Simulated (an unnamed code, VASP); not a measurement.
## HfO2: VASP beside the unnamed code

Wanted: the spread between two codes on one cell, functional and k mesh. The cell is taken from a series of runs on this material, whose earlier steps may have relaxed, scaled, displaced or heated it; both programs get it as it stands.

Program: the unnamed code. Level of theory: plane waves, with VASP 6.6.1 beside it; PBE0 form with 35 % exact exchange. Results are calculated unless marked as measured.

### Step 1. The structure

The cell holds 96 atoms: 32 Hf and 64 O. Its edges and angles: a = 10.191 Å, b = 10.354 Å, c = 10.541 Å, α = 90.0°, β = 99.6°, γ = 90.0°. It derives from HfO2 (HfO2 (P2_1/c)). Nearest the centre at fractional (0.638, 0.521, 0.604): Hf32 at 0.00 Å, O93 at 2.04 Å, O46 at 2.05 Å, O88 at 2.13 Å, O76 at 2.14 Å, O91 at 2.16 Å, O90 at 2.23 Å, O65 at 2.23 Å. The cell carries charge −1.

### Step 2. The unnamed code: single point, PBE0 form with 35 % exact exchange

The unnamed code runs on its default PAW (the set named soft_2) files.

With cell and atoms fixed, the geometry can't cause a difference; cores, projectors, grids and the points listed under the comparison can.

Contents of input.yaml:

```yaml
crystal:
  lattice:
    - [10.19133002, 0.0, -0.00380785]
    - [0.0, 10.35404657, 0.0]
    - [-1.7567397, 0.0, 10.39395735]
  atoms:
    - { symbol: Hf, position: [0.138106, 0.229099, 0.353952] }
    - { symbol: Hf, position: [0.361894, 0.479099, 0.396048] }
[... 3 atom lines left out ...]
    - { symbol: O, position: [0.275718, 0.120947, 0.260036] }
    - { symbol: O, position: [0.275718, 0.129053, 0.010036] }
[... 7 atom lines left out ...]
    - { symbol: Hf, position: [0.361894, 0.270901, 0.646048] }
[... 1 atom line left out ...]
    - { symbol: O, position: [0.224282, 0.370947, 0.989964] }
    - { symbol: O, position: [0.275718, 0.120947, 0.760036] }
[... 2 atom lines left out ...]
    - { symbol: O, position: [0.035873, 0.168322, 0.670896] }
    - { symbol: O, position: [0.464127, 0.418322, 0.579104] }
    - { symbol: O, position: [0.464127, 0.331678, 0.829104] }
[... 1 atom line left out ...]
    - { symbol: Hf, position: [0.138106, 0.729099, 0.353952] }
[... 3 atom lines left out ...]
    - { symbol: O, position: [0.224282, 0.870947, 0.489964] }
[... 1 atom line left out ...]
    - { symbol: O, position: [0.275718, 0.629053, 0.010036] }
    - { symbol: O, position: [0.224282, 0.879053, 0.239964] }
    - { symbol: O, position: [0.035873, 0.668322, 0.170896] }
[... 5 atom lines left out ...]
    - { symbol: Hf, position: [0.361894, 0.770901, 0.646048] }
[... 6 atom lines left out ...]
    - { symbol: O, position: [0.464127, 0.918322, 0.579104] }
    - { symbol: O, position: [0.464127, 0.831678, 0.829104] }
[... 2 atom lines left out ...]
    - { symbol: Hf, position: [0.861894, 0.479099, 0.396048] }
[... 4 atom lines left out ...]
    - { symbol: O, position: [0.775718, 0.129053, 0.010036] }
    - { symbol: O, position: [0.724282, 0.379053, 0.239964] }
[... 1 atom line left out ...]
    - { symbol: O, position: [0.964127, 0.418322, 0.079104] }
    - { symbol: O, position: [0.964127, 0.331678, 0.329104] }
[... 1 atom line left out ...]
    - { symbol: Hf, position: [0.638106, 0.229099, 0.853952] }
    - { symbol: Hf, position: [0.861894, 0.479099, 0.896048] }
    - { symbol: Hf, position: [0.861894, 0.270901, 0.646048] }
    - { symbol: Hf, position: [0.638106, 0.020901, 0.603952] }
    - { symbol: O, position: [0.724282, 0.370947, 0.989964] }
[... 2 atom lines left out ...]
    - { symbol: O, position: [0.724282, 0.379053, 0.739964] }
[... 4 atom lines left out ...]
    - { symbol: Hf, position: [0.638106, 0.729099, 0.353952] }
    - { symbol: Hf, position: [0.861894, 0.979099, 0.396048] }
    - { symbol: Hf, position: [0.861894, 0.770901, 0.146048] }
    - { symbol: Hf, position: [0.638106, 0.520901, 0.103952] }
    - { symbol: O, position: [0.724282, 0.870947, 0.489964] }
    - { symbol: O, position: [0.775718, 0.620947, 0.260036] }
    - { symbol: O, position: [0.775718, 0.629053, 0.010036] }
[... 1 atom line left out ...]
    - { symbol: O, position: [0.535873, 0.668322, 0.170896] }
    - { symbol: O, position: [0.964127, 0.918322, 0.079104] }
    - { symbol: O, position: [0.964127, 0.831678, 0.329104] }
[... 1 atom line left out ...]
    - { symbol: Hf, position: [0.638106, 0.729099, 0.853952] }
[... 2 atom lines left out ...]
    - { symbol: Hf, position: [0.638106, 0.520901, 0.603952] }
[... 1 atom line left out ...]
    - { symbol: O, position: [0.775718, 0.620947, 0.760036] }
    - { symbol: O, position: [0.775718, 0.629053, 0.510036] }
    - { symbol: O, position: [0.724282, 0.879053, 0.739964] }
    - { symbol: O, position: [0.535873, 0.668322, 0.670896] }
[... 2 atom lines left out ...]
    - { symbol: O, position: [0.535873, 0.581678, 0.920896] }
  host:
    repeats: [2, 2, 2]
    atoms:
      - { symbol: Hf, position: [0.277146, 0.457045, 0.708178] }
      - { symbol: Hf, position: [0.722854, 0.957045, 0.791822] }
      # ... 10 more atoms of the perfect host
total_charge: -1
basis:
  ecutwfc: 420
  xc_grid: 2
hamiltonian:
  xc: { preset: pbe0, exx: 0.35 }
kpoints:
  mp_grid: { grid: [1, 1, 1] }
magnetization:
  spin_polarized: true
  initial_magnetization: 1
  spin_locking: { lock_magnetization: hard }
scf:
  occupations: { method: fermi_dirac, width: 0.01 }
  max_iter: 100
  lower_state_search: "off"
output:
  forces: true
  charged_corrections:
    epsilon: [[5.04, 0.0, 0.14], [0.0, 5.06, 0.0], [0.14, 0.0, 4.75]]
    static_epsilon: [[20.63, 0.0, 1.36], [0.0, 18.82, 0.0], [1.36, 0.0, 15.26]]
    defect_position: [0.638068, 0.520968, 0.603954]
  eigenvalues: true
  eigenstates: { localisation: true }
  populations: true
  efg: {}
  write_density: true
  write_potential: true
  volumetric_format: npy
checkpoint:
  write: "../qm1_M1_ideal.hyb2.run"
  compress: false
  write_wavefunctions: true
  write_every: 100000
```

Run with:

```sh
dft run input.yaml --threads 10 --pin off --max-ram 65945MiB --backend cuda --events-out ev --progress --plain --runs-dir out
```

Numbers of over 12 decimals in the logs are rounded to 6 here.

Output:

```text
Hf: output.efg is read without spin–orbit coupling, which moves field gradients at and beside such atoms by some per cent and up to a factor of two; PAW files take it under magnetization.noncollinear and magnetization.spin_orbit
Engine: dft, x86_64-unknown-linux-gnu
Pseudopotentials: kind: paw
Pseudopotential: Hf, paw, valence charge 26, recommended cutoff 420 eV (normal), Hf.paw
Pseudopotential: O, paw, valence charge 6, recommended cutoff 420 eV (normal), O.paw
Functional definition: unnamed
  parameter a_1 = 0.35
  exchange = (1 - a_1)*pbe_x + a_1*exact_x
  correlation = pbe_c
device memory: the entry about to start is reckoned to put 7.5 GiB on a device that reports 78.6 GiB free
GPU FFT provider: cuFFT
GPU libraries: cuBLAS 13.8.2, cuFFT 12.4.0, cuSOLVER 12.3.4
Crystal: 96 atoms, lattice volume = 1096.717 Å³
Basis set: ecut = 420 eV, 21483 PW (Γ), exchange–correlation on 144×144×144 points (8 copies of the dense FFT grid, shifted against one another)
Bands: 731, of which v1, the nominal top of the filled ones, is band 609 counted from 1 (608 counted from 0)
Symmetry: 32 space group operations
Space group: P21/c (ITA 14), of the structure as read, at distance tolerance 1.0e-4 Å
Magnetic group: BNS 14.75 (UNI 82), of the structure as read, at distance tolerance 1.0e-4 Å
k-points: 1
Non-local potential: Hf, projectors of the file, l = 0: 3, l = 1: 2, l = 2: 2, l = 3: 3
Non-local potential: O, projectors of the file, l = 0: 2, l = 1: 2, l = 2: 1
PAW form: soft (Blöchl's): semilocal exchange-correlation on the pseudo side does not see the compensation charge
PAW frozen core: Hf, regenerated for the run's functional, and the local potential with it (the file was generated under x = pbe(κ = 0.804, μ = 0.219515), c = pbe(β = 0.066725))
PAW frozen core: O, regenerated for the run's functional, and the local potential with it (the file was generated under x = pbe(κ = 0.804, μ = 0.219515), c = pbe(β = 0.066725))
PAW one-centre angular grid: Hf, 590 points (default); XC on 64 Gauss nodes
PAW one-centre angular grid: O, 110 points (default); XC on 64 Gauss nodes
Initial density: superposition of atomic densities (chi_scale 0.1, normalization cell, long waves kept (reshape's long-wave potential 0.02 eV rms))
Starting moments: Σ|m| = 1 μB on 96 of 96 sites
Initial wavefunctions: pseudopotential atomic-orbital guess
GPU buffer pool allocated for 373248 grid points (all kernels)
GPU transforms: local potential and band sums: pruned to the plane-wave sphere, on 72×72×72
Functional: x = pbe(κ = 0.804, μ = 0.219515), c = pbe(β = 0.066725), warm-up for x = 0.65 pbe(κ = 0.804, μ = 0.219515) + 0.35 exact, c = pbe(β = 0.066725)
iter 1 solved again at ethr=4.73e-3 eV; its pass at ethr=1.00e-1 eV (dr2=5.76e1 eV) is discarded
SCF iter   1: F=—  HF=-539571.539221 eV  |F-HF|=—  |Δ(HF+E_count)|=         —  Δρ=3.98e-2 (↑3.96e-2 ↓3.98e-2)  dr2=5.91e1  dr2_m=1.02e-2  M=1.000 μB ∫|m|=1.017 μB  β_m=0.30  ethr=4.73e-3  ⟨swp⟩=4.0  Hψ=7270  notcnv=0
preconditioner: auto → none  [insulator: Δε(μ)=0.303 eV  Ē_g=18.908 eV  σ=0.010 eV  W_gap=1.00  n_scr=410 (ndim 8)  ℏωp=38.1 eV  f_vac=0.007  D(μ)=0.00/eV (n_scr^D=0)]
SCF iter   2: F=—  HF=-539555.642749 eV  |F-HF|=—  |Δ(HF+E_count)|=    1.59e1  Δρ=2.27e-2 (↑2.23e-2 ↓2.27e-2)  dr2=1.57e1  dr2_m=5.70e-3  M=1.000 μB ∫|m|=1.018 μB  β_m=0.42  ethr=4.73e-3  ⟨swp⟩=4.0  Hψ=3264  notcnv=0
SCF iter   3: F=—  HF=-539553.621250 eV  |F-HF|=—  |Δ(HF+E_count)|=    2.02e0  Δρ=1.02e-2 (↑1.02e-2 ↓1.01e-2)  dr2=1.71e0  dr2_m=1.77e-3  M=1.000 μB ∫|m|=1.044 μB  β_m=0.44  ethr=1.29e-3  ⟨swp⟩=20.0  Hψ=3977  notcnv=3
SCF iter   4: F=—  HF=-539554.155943 eV  |F-HF|=—  |Δ(HF+E_count)|=   5.35e-1  Δρ=3.54e-3 (↑3.54e-3 ↓3.54e-3)  dr2=2.50e-1  dr2_m=4.55e-4  M=1.000 μB ∫|m|=1.089 μB  β_m=0.62  ethr=1.41e-4  ⟨swp⟩=18.0  Hψ=4000  notcnv=2
SCF iter   5: F=—  HF=-539554.320771 eV  |F-HF|=—  |Δ(HF+E_count)|=   1.65e-1  Δρ=1.79e-3 (↑1.79e-3 ↓1.66e-3)  dr2=1.04e-1  dr2_m=6.55e-5  M=1.000 μB ∫|m|=1.133 μB  β_m=0.56  ethr=2.05e-5  ⟨swp⟩=18.0  Hψ=4012  notcnv=1  defer=1
SCF iter   6: F=—  HF=-539554.305843 eV  |F-HF|=—  |Δ(HF+E_count)|=   1.49e-2  Δρ=8.09e-4 (↑8.09e-4 ↓7.98e-4)  dr2=2.89e-2  dr2_m=1.95e-5  M=1.000 μB ∫|m|=1.142 μB  β_m=0.43  ethr=8.54e-6  ⟨swp⟩=15.0  Hψ=4036  notcnv=1  defer=1
iter 7 solved again at ethr=2.11e-8 eV; its pass at ethr=2.37e-6 eV (dr2=2.57e-4 eV) is discarded
SCF iter   7: F=—  HF=-539554.301718 eV  |F-HF|=—  |Δ(HF+E_count)|=   4.13e-3  Δρ=1.14e-4 (↑1.14e-4 ↓1.14e-4)  dr2=2.09e-4  dr2_m=1.41e-5  M=1.000 μB ∫|m|=1.145 μB  β_m=0.66  ethr=2.11e-8  ⟨swp⟩=14.0  Hψ=8172  notcnv=1  defer=3
[...]
--- Löwdin populations: 96 sites ---
  site symbol       q [e]    m [muB]
     0     Hf     24.4121     0.0318
     1     Hf     24.4121     0.0318
     2     Hf     24.4121     0.0318
     3     Hf     24.4121     0.0318
     4      O      6.7734     0.0016
     5      O      6.7734     0.0016
     6      O      6.7734     0.0016
     7      O      6.7734     0.0016
     8      O      6.7342    -0.0031
     9      O      6.7342    -0.0031
    10      O      6.7342    -0.0031
    11      O      6.7342    -0.0031
    12     Hf     24.4121     0.0318
    13     Hf     24.4121     0.0318
    14     Hf     24.4121     0.0318
    15     Hf     24.4121     0.0318
    16      O      6.7734     0.0016
    17      O      6.7734     0.0016
    18      O      6.7734     0.0016
    19      O      6.7734     0.0016
    20      O      6.7342    -0.0031
    21      O      6.7342    -0.0031
    22      O      6.7342    -0.0031
    23      O      6.7342    -0.0031
[...]
88      O      6.7734     0.0016
    89      O      6.7734     0.0016
    90      O      6.7734     0.0016
    91      O      6.7734     0.0016
    92      O      6.7342    -0.0031
    93      O      6.7342    -0.0031
    94      O      6.7342    -0.0031
    95      O      6.7342    -0.0031
  spilling = 0.002934 (of n_electrons = 1217.000000)
```

The job ended after 26 s (1 × NVIDIA H100 80GB HBM3 with 10 threads of AMD EPYC 7R13 (Zen 3), shared host; peak memory 2.8 GiB).

### Step 3. VASP: single point, PBE0 form with 35 % exact exchange

The same cell, functional, mesh and smearing now go to VASP, with its own data sets.

Lines of VASP's logs that name or quote its potential files are left out.

The run reads the wave functions of an earlier VASP run, which isn't shown here.

Contents of INCAR:

```
SYSTEM = HfO2
PREC = Accurate
ENCUT = 520
EDIFF = 1E-06
NELM = 100
ISMEAR = -1
SIGMA = 0.01
LREAL = Auto
ALGO = Normal
LHFCALC = .TRUE.
AEXX = 0.35
GGA = PE
LASPH = .TRUE.
NELECT = 705
NBANDS = 419
ISPIN = 2
MAGMOM = 0.01 0.01 0.01 0.01 0.01 0.01 0.01 0.01 0.01 0.01 0.01 0.01 0.01 0.01 0.01 0.01 0.01 0.01 0.01 0.01 0.01 0.01 0.01 0.01 0.01 0.01 0.01 0.01 0.01 0.01 0.01 0.01 0 0 0 0 -0 -0 -0 -0 0 0 0 0 -0 -0 -0 -0 0 0 0 0 -0 -0 -0 -0 0 0 0 0 -0 -0 -0 -0 0 0 0 0 -0 -0 -0 -0 0 0 0 0 -0 -0 -0 -0 0 0 0 0 -0 -0 -0 -0 0 0 0 0 -0 -0 -0 -0
LMAXMIX = 4
PRECFOCK = Fast
LORBIT = 11
LWAVE = .FALSE.
LCHARG = .FALSE.
ISIF = 2
NUPDOWN = 1
```

Contents of POSCAR:

```
HfO2
1.0
   10.1913300202      0.0000000000     -0.0038078473
    0.0000000000     10.3540465653      0.0000000000
   -1.7567397047      0.0000000000     10.3939573513
Hf O
32 64
Direct
    0.1381058875      0.2290987506      0.3539521997
    0.3618941125      0.4790987506      0.3960478003
[... 3 atom lines left out ...]
    0.3618941125      0.4790987506      0.8960478003
    0.3618941125      0.2709012494      0.6460478003
[... 7 atom lines left out ...]
    0.3618941125      0.7709012494      0.6460478003
[... 1 atom line left out ...]
    0.6381058875      0.2290987506      0.3539521997
    0.8618941125      0.4790987506      0.3960478003
[... 2 atom lines left out ...]
    0.6381058875      0.2290987506      0.8539521997
    0.8618941125      0.4790987506      0.8960478003
    0.8618941125      0.2709012494      0.6460478003
[... 1 atom line left out ...]
    0.6381058875      0.7290987506      0.3539521997
[... 3 atom lines left out ...]
    0.6381058875      0.7290987506      0.8539521997
[... 1 atom line left out ...]
    0.8618941125      0.7709012494      0.6460478003
    0.6381058875      0.5209012494      0.6039521997
    0.2242823470      0.3709474240      0.4899637634
[... 5 atom lines left out ...]
    0.4641265422      0.3316780178      0.3291041689
[... 6 atom lines left out ...]
    0.4641265422      0.4183219822      0.5791041689
    0.4641265422      0.3316780178      0.8291041689
[... 2 atom lines left out ...]
    0.2757176530      0.6209474240      0.2600362366
[... 4 atom lines left out ...]
    0.4641265422      0.8316780178      0.3291041689
    0.0358734578      0.5816780178      0.4208958311
[... 1 atom line left out ...]
    0.2757176530      0.6209474240      0.7600362366
    0.2757176530      0.6290525760      0.5100362366
[... 1 atom line left out ...]
    0.0358734578      0.6683219822      0.6708958311
    0.4641265422      0.9183219822      0.5791041689
    0.4641265422      0.8316780178      0.8291041689
    0.0358734578      0.5816780178      0.9208958311
    0.7242823470      0.3709474240      0.4899637634
[... 2 atom lines left out ...]
    0.7242823470      0.3790525760      0.2399637634
[... 4 atom lines left out ...]
    0.7242823470      0.3709474240      0.9899637634
    0.7757176530      0.1209474240      0.7600362366
    0.7757176530      0.1290525760      0.5100362366
    0.7242823470      0.3790525760      0.7399637634
    0.5358734578      0.1683219822      0.6708958311
    0.9641265422      0.4183219822      0.5791041689
    0.9641265422      0.3316780178      0.8291041689
[... 1 atom line left out ...]
    0.7242823470      0.8709474240      0.4899637634
    0.7757176530      0.6209474240      0.2600362366
    0.7757176530      0.6290525760      0.0100362366
[... 1 atom line left out ...]
    0.5358734578      0.6683219822      0.1708958311
[... 2 atom lines left out ...]
    0.5358734578      0.5816780178      0.4208958311
[... 1 atom line left out ...]
    0.7757176530      0.6209474240      0.7600362366
    0.7757176530      0.6290525760      0.5100362366
    0.7242823470      0.8790525760      0.7399637634
    0.5358734578      0.6683219822      0.6708958311
[... 2 atom lines left out ...]
    0.5358734578      0.5816780178      0.9208958311
```

Contents of KPOINTS:

```
Automatic mesh
0
Gamma
1 1 1
0 0 0
```

PAW data sets: Hf_pv and O (PBE family, release 64).

Run with:

```sh
export OMP_NUM_THREADS=3
mpirun -np 1 vasp_gam
```

Output:

```text
[banner, memory and clock lines left out]
running    1 mpi-ranks, on    1 nodes
[...]
Offloading initialized ...    1 GPUs detected
[...]
LDA part: xc-table for (Slater+PW92), standard interpolation
 found WAVECAR, reading the header
 POSCAR, INCAR and KPOINTS ok, starting setup
[...]
reading WAVECAR
 the WAVECAR file was read successfully
 initial charge from wavefunction
 entering main loop
       N       E                     dE             d eps       ncg     rms          rms(c)
DAV:   1    -0.133820525814E+04   -0.13382E+04   -0.44556E+01  1808   0.132E+01    0.182E+01
DAV:   2    -0.133889854235E+04   -0.69328E+00   -0.30833E+00  1837   0.307E+00    0.123E+01
DAV:   3    -0.133846436496E+04    0.43418E+00   -0.73277E-01  1789   0.158E+00    0.847E+00
DAV:   4    -0.133842174153E+04    0.42623E-01   -0.33633E-01  1826   0.919E-01    0.766E+00
[...]
DAV:  14    -0.133840279404E+04   -0.20824E-05   -0.52248E-07  1058   0.180E-03    0.490E-02
DAV:  15    -0.133840279531E+04   -0.12741E-05   -0.21597E-07  1026   0.912E-04    0.289E-02
DAV:  16    -0.133840279607E+04   -0.75472E-06   -0.63124E-08  1010   0.545E-04
   1 F= -.13384028E+04 E0= -.13384028E+04  d E =-.817324E-12  mag=     1.0000
```

Parts of OUTCAR (step 3):

```text
  FREE ENERGIE OF THE ION-ELECTRON SYSTEM (eV)
  ---------------------------------------------------
  free  energy   TOTEN  =     -1338.4027960656 eV

  energy  without entropy=    -1338.4027960656  energy(sigma->0) =    -1338.40279607

 magnetization (x)
# of ion       s       p       d       tot
------------------------------------------
    1        0.001   0.001   0.022   0.024
    2        0.001   0.001   0.022   0.024
    3        0.001   0.001   0.022   0.024
    4        0.001   0.001   0.022   0.024
    5        0.001   0.001   0.022   0.024
    6        0.001   0.001   0.022   0.024
    7        0.001   0.001   0.022   0.024
    8        0.001   0.001   0.022   0.024
    9        0.001   0.001   0.022   0.024
   10        0.001   0.001   0.022   0.024
   11        0.001   0.001   0.022   0.024
   12        0.001   0.001   0.022   0.024
   13        0.001   0.001   0.022   0.024
[...]
--------------------------------------------------
tot          0.025  -0.025   0.715   0.715
```

Harder data sets than Hf_pv exist (the GW ones), and pressures, volumes and forces can shift noticeably with them.

### Step 4. Side by side

Known differences besides the potentials themselves: exact exchange at q = 0 is treated differently, which shows on coarse meshes; VASP keeps PBE cores, the unnamed code makes them for the functional; the cutoff is 420 eV in the unnamed code and 520 eV in VASP (PREC = Accurate, projectors in real space); VASP takes a coarser grid for exact exchange (PRECFOCK = Fast). Total energies have different zeros and are not compared.

Both answers:

```tsv
quantity	unnamed code	VASP	difference
total moment, fixed by the input (μB)	1.00	1.00	0.00
```

Forces on 8 of the 96 atoms, those with the largest forces and the largest differences (eV/Å; atoms numbered as in POSCAR):

```tsv
atom	unnamed code x, y, z	VASP x, y, z
Hf1	0.103, 0.046, -0.047	0.016, -0.013, -0.111
Hf2	-0.103, 0.046, 0.047	-0.016, -0.013, 0.111
Hf3	-0.103, -0.046, 0.047	-0.016, 0.013, 0.111
Hf4	0.103, -0.046, -0.047	0.016, 0.013, -0.111
Hf7	-0.103, -0.046, 0.047	-0.016, 0.013, 0.111
Hf11	-0.103, -0.046, 0.047	-0.016, 0.013, 0.111
Hf12	0.103, -0.046, -0.047	0.016, 0.013, -0.111
Hf14	-0.103, 0.046, 0.047	-0.016, -0.013, 0.111
```

The forces differ by 50 meV/Å r.m.s., which is 87.1 % of the r.m.s. force of 0.058 eV/Å (both taken over all components). The cell carries a charge of -1 e against a uniform background, so its pressure also hangs on how the neutralising background is counted, and in a defect's cell a gap may be the spacing between its levels.

### Step 5. Summary of results

* r.m.s. force difference (single point, PBE0 form with 35 % exact exchange): 50 meV/Å

The r.m.s. force difference is 50 meV/Å (single point, PBE0 form with 35 % exact exchange), beyond the 12 meV/Å picked in this series as the mark of a large difference. The data sets hold unlike numbers of valence electrons (1217 in the unnamed code and 705 in VASP), so part of the differences may come from the potentials. What causes the difference of the single point, PBE0 form with 35 % exact exchange pair stays open here. Such differences can come from data sets, numerical settings and the points named under the comparisons, not from the functional's error against experiment.

[Lines on the potential files, build, host, timing and source positions are cut from VASP's logs without a mark.]

[Logs are printed without paths, hosts, clocks, repeated set-up lines and the standing remarks that a program may print on its own settings, such as how far it seeks lower states.]

[Hosts, paths, dates, database ids (printed as entryN), source tags and the programs' standing remarks are cut or masked in the printed files.]

[VASP runs that did not converge can be left out without a line of their own.]
